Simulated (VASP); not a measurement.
# Dynamics of SnPHO3 at finite temperature, part 6 of 6

Wanted: temperature and structure of SnPHO3 along a short trajectory. The start is a cell from a database of measured crystal structures.

VASP 6.6.1; RPBE; plane waves and PAW (Sn, P, O, H).

So far. Step 4 (Relax the host again, on a new basis): The run ended after 27 ionic steps, 0.031 eV below its first step, once forces and stress met EDIFFG = -0.03.

### 6. Molecular dynamics, ensemble nve, n steps 200 (continued)

Parts of OUTCAR (step 6):

```text
   NELECT =     112.0000    total number of electrons

 E-fermi :   1.2385

 k-point     1 :       0.0000    0.0000    0.0000
  band No.  band energies     occupation
    ...
     52      -1.4874      2.00000
     53      -1.3809      2.00000
     54      -1.2612      2.00000
     55      -0.9513      2.00000
     56      -0.4776      1.99999
     57       2.9716      0.00001
     58       3.2892      0.00000
     59       3.3531      0.00000
     60       3.6662      0.00000
     61       3.7416      0.00000
    ...

  Total      -28.1841115    -31.5520610    -19.0420270      1.5107352     -2.6895784     -0.7887359
  in kB      -90.2120683   -100.9922446    -60.9499661      4.8355807     -8.6088374     -2.5245962
  external PRESSURE =     -84.0514264 kB  Pullay stress =       0.0000000 kB

 POSITION                                       TOTAL-FORCE (eV/Angst)
 -----------------------------------------------------------------------------------
      3.56526     -4.66473      3.17182        -0.994905      0.325535     -0.281340
     -2.72617      1.99103      7.63514         0.037748      0.751639     -0.286300
      0.72155     -1.99785      0.98107        -0.337933     -0.035698     -2.582556
      2.00729      4.42697      5.55314         0.734639      0.389302      0.830690
      2.78215      2.52146      1.87063         2.419568     -0.045328      0.559092
      0.62998      1.74853      6.34072        -2.028837      0.185817      1.910313
      1.52114     -2.03333      4.17608         0.494897      4.210511     -1.360976
     -0.70863     -2.08107      8.37776         2.498457      0.984458      3.402847
      1.71072      3.55701      2.31976        -0.015114      0.078135      0.029324
     -0.65240      2.32041      7.06247         0.504812     -0.616669     -0.442473
      2.68304     -2.79226      0.31146         0.991312      0.318994     -0.172393
      0.61497     -2.90440      4.93728        -3.235848     -1.717742      1.840706
      4.20993      3.09750      1.50294        -1.563938      0.299516      0.178374
      1.83417      2.48357      6.95354         0.848248      0.262423     -0.373775
      2.85775     -2.72217      4.11173         2.189353     -1.387619     -1.260511
      0.64010     -2.88061      8.17625        -1.324426     -0.937014     -0.370376
      2.25142      1.54031      0.80310        -0.049276      0.179734      0.348970
      0.58375      1.98550      4.84128         0.213952      0.277679     -1.730933
      0.75731     -1.37284      2.91219         1.225162     -1.107506      1.923825
     -1.34733     -1.38572      7.18484        -0.530605     -0.509886     -2.150037
      3.22486      1.94472      3.10673        -0.736347     -0.735658     -0.439950
      0.59508      0.32039      6.41834         0.415651      0.557441      0.530064
     -0.06293     -0.92017      9.14297        -1.167246     -1.200013     -0.694165
      1.97878     -0.76501      4.68174        -0.587970     -0.537552      0.580781
 -----------------------------------------------------------------------------------
    total drift:                                0.001354     -0.009502     -0.010798

  FREE ENERGIE OF THE ION-ELECTRON SYSTEM (eV)
  ---------------------------------------------------
  free  energy   TOTEN  =      -139.4472198196 eV

  energy  without entropy=     -139.4471887500  energy(sigma->0) =     -139.44720428

[... 5 parts as in an earlier step ...]

[... 3 further parts left out ...]
```

The trajectory, sampled:

```
time (fs)  T (K)  potential (meV/atom)  conserved (meV/atom)
      0.5   1183                   0.0                  0.00
      7.0   1128                   6.8                  0.08
     14.0   1074                  13.4                 -0.04
     20.5   1169                   1.7                  0.04
     27.0   1291                 -13.5                 -0.02
     33.5   1133                   6.0                 -0.06
     40.5    973                  26.0                  0.04
     47.0    878                  37.7                 -0.02
     53.5   1033                  18.5                  0.00
     60.0   1059                  15.4                  0.08
     67.0   1224                  -5.2                 -0.04
     73.5   1122                   7.3                 -0.13
     80.0    963                  27.2                 -0.07
     86.5   1242                  -7.6                 -0.20
     93.5   1154                   3.4                 -0.16
    100.0   1262                 -10.0                 -0.16
```

Mean square displacement at the end: Sn 0.11 Å², P 0.13 Å², O 0.34 Å², H 0.48 Å².

Positions (Å) and forces (eV/Å) at 100.0 fs:

```xyz
24
Lattice="3.724 -7.244 0.262 3.724 7.244 0.262 -4.468 0.000 8.964" Properties=species:S:1:pos:R:3:forces:R:3 pbc="T T T"
Sn    3.565   -4.665    3.172   -0.995    0.326   -0.281
Sn   -2.726    1.991    7.635    0.038    0.752   -0.286
Sn    0.722   -1.998    0.981   -0.338   -0.036   -2.583
Sn    2.007    4.427    5.553    0.735    0.389    0.831
P     2.782    2.521    1.871    2.420   -0.045    0.559
P     0.630    1.749    6.341   -2.029    0.186    1.910
P     1.521   -2.033    4.176    0.495    4.211   -1.361
P    -0.709   -2.081    8.378    2.498    0.984    3.403
O     1.711    3.557    2.320   -0.015    0.078    0.029
O    -0.652    2.320    7.062    0.505   -0.617   -0.442
O     2.683   -2.792    0.311    0.991    0.319   -0.172
O     0.615   -2.904    4.937   -3.236   -1.718    1.841
O     4.210    3.098    1.503   -1.564    0.300    0.178
O     1.834    2.484    6.954    0.848    0.262   -0.374
O     2.858   -2.722    4.112    2.189   -1.388   -1.261
O     0.640   -2.881    8.176   -1.324   -0.937   -0.370
O     2.251    1.540    0.803   -0.049    0.180    0.349
O     0.584    1.986    4.841    0.214    0.278   -1.731
O     0.757   -1.373    2.912    1.225   -1.108    1.924
O    -1.347   -1.386    7.185   -0.531   -0.510   -2.150
H     3.225    1.945    3.107   -0.736   -0.736   -0.440
H     0.595    0.320    6.418    0.416    0.557    0.530
H    -0.063   -0.920    9.143   -1.167   -1.200   -0.694
H     1.979   -0.765    4.682   -0.588   -0.538    0.581
```

Numbers from this step:

| Property | Result |
| --- | --- |
| electronic cycles | 819 |
| mean temperature over the second half | 1120 K |
| mean potential energy over the second half | -5.793 eV/atom |
| drift of conserved energy | -1.519 meV/atom/ps |

Second half of the stage. Table of pair distribution g(r) by r; read off at these points:

```
r (Å)    O-O   O-Sn    O-P  Sn-Sn   Sn-P    P-P
 0.04      0      0      0      0      0      0
 0.30      0      0      0      0      0      0
 0.64      0      0      0      0      0      0
 0.90      0      0      0      0      0      0
 1.24      0      0      0      0      0      0
 1.50      0      0   20.2      0      0      0
 1.84      0      0      0      0      0      0
 2.10      0   5.94      0      0      0      0
 2.44   1.88  0.429      0      0      0      0
 2.53   4.13  0.134      0      0      0      0
 2.70   1.09      0      0      0      0      0
 2.96  0.803  0.358      0      0      0      0
 3.21   2.10  0.937  0.083      0   3.72      0
 3.30   1.20  0.967  0.105      0   3.29      0
 3.56   0.57   1.12  0.248      0   3.85      0
 3.90   1.27   1.59   2.08   1.69      0      0
 4.16  0.428  0.923   1.50  0.099      0      0
 4.50  0.562  0.548   2.42   3.63   1.14   3.71
 4.76   0.73  0.453   1.21   3.55   1.13   3.17
 5.01   1.24  0.442  0.861   4.49   1.43   1.22
 5.10   1.13  0.142  0.558   2.37   1.08   2.10
 5.36   1.24  0.913  0.526   1.79  0.417  0.417
 5.44   1.57  0.557  0.827  0.577      0  0.346
 5.70   1.26  0.964  0.824   1.42      0  0.263
 5.96  0.679  0.987  0.778  0.867      0   1.73
```

From every step, with the plain mean of all displacements taken off; figures from the saved frames alone differ a little. Table of mean square displacement by time:

```
time (fs)  Sn (Å²)  P (Å²)  O (Å²)  H (Å²)
        5   6.0e-4  0.0036  0.0045  0.0414
       10   0.0022  0.0088  0.0172   0.129
       15   0.0052  0.0103  0.0341   0.156
       20   0.0103  0.0124  0.0499   0.143
       25   0.0185  0.0222  0.0596   0.106
       30   0.0258  0.0343  0.0726   0.111
       35   0.0318  0.0481  0.0927   0.145
       40   0.0385   0.056   0.117   0.299
       45   0.0456  0.0619   0.141   0.491
       50   0.0525  0.0714   0.152   0.470
       55    0.062   0.078   0.157   0.352
       60   0.0726  0.0762   0.165   0.260
       65    0.085  0.0675   0.179   0.201
       70    0.094   0.052   0.207   0.220
       75    0.102  0.0453   0.239   0.283
       80    0.109  0.0483   0.264   0.351
       85    0.112  0.0618   0.281   0.324
       90    0.118   0.078   0.295   0.293
       95    0.130  0.0937    0.31   0.345
```

### 7. What came out

| Property | Result |
| --- | --- |
| stage 1 (langevin, 1600 to 1600 K) | mean temperature over the second half 979 K |
| stage 2 (nve, from 1183 K) | mean temperature over the second half 1120 K |

In words: Over the second half of the last stage the temperature averages 1120 K (no thermostat; its first frame stands at 1183 K). The stage lasts 100 fs, and over its second half the mean square displacements average 0.098 Å² for Sn, 0.069 Å² for P, 0.23 Å² for O and 0.31 Å² for H. In the last stage some displacements still grow at the end, so the places and amplitudes are not settled. The run is short and the cell small, so averages carry sampling noise and a crystal can overheat past its melting point. Pair distances beyond half the cell's width count periodic images. A relaxation stopped short of its threshold, at a residual force of 0.04 eV/Å, so the energy of that state, where it is used, is an upper bound.

Wall times in the study that this comes from, which may hold more runs than are used here (VASP, RPBE, SnPHO3), all on 4 MPI ranks of Intel Xeon Platinum 8175M at 2.50GHz (Skylake/Cascade Lake), shared host:

| run | atoms | k-mesh | cutoff | wall time |
| --- | --- | --- | --- | --- |
| cell relaxation (not converged) | 12 | 3×3×4 | 520 eV | 9.7 min |
| cell relaxation | 12 | 3×3×4 | 520 eV | 7 min |
| dynamics of 150 steps | 24 | 1×1×1 | 340 eV | 8.6 min |
| dynamics of 200 steps | 24 | 1×1×1 | 340 eV | 11 min |

[Lines on the potential files, build, host, timing and source positions are cut from VASP's logs without a mark.]

[Logs are printed without paths, hosts, clocks, repeated set-up lines and the standing remarks that a program may print on its own settings, such as how far it seeks lower states.]

[Hosts, paths, dates, database ids (printed as entryN), source tags and the programs' standing remarks are cut or masked in the printed files.]

[Runs that stopped without an error message from VASP are left out.]
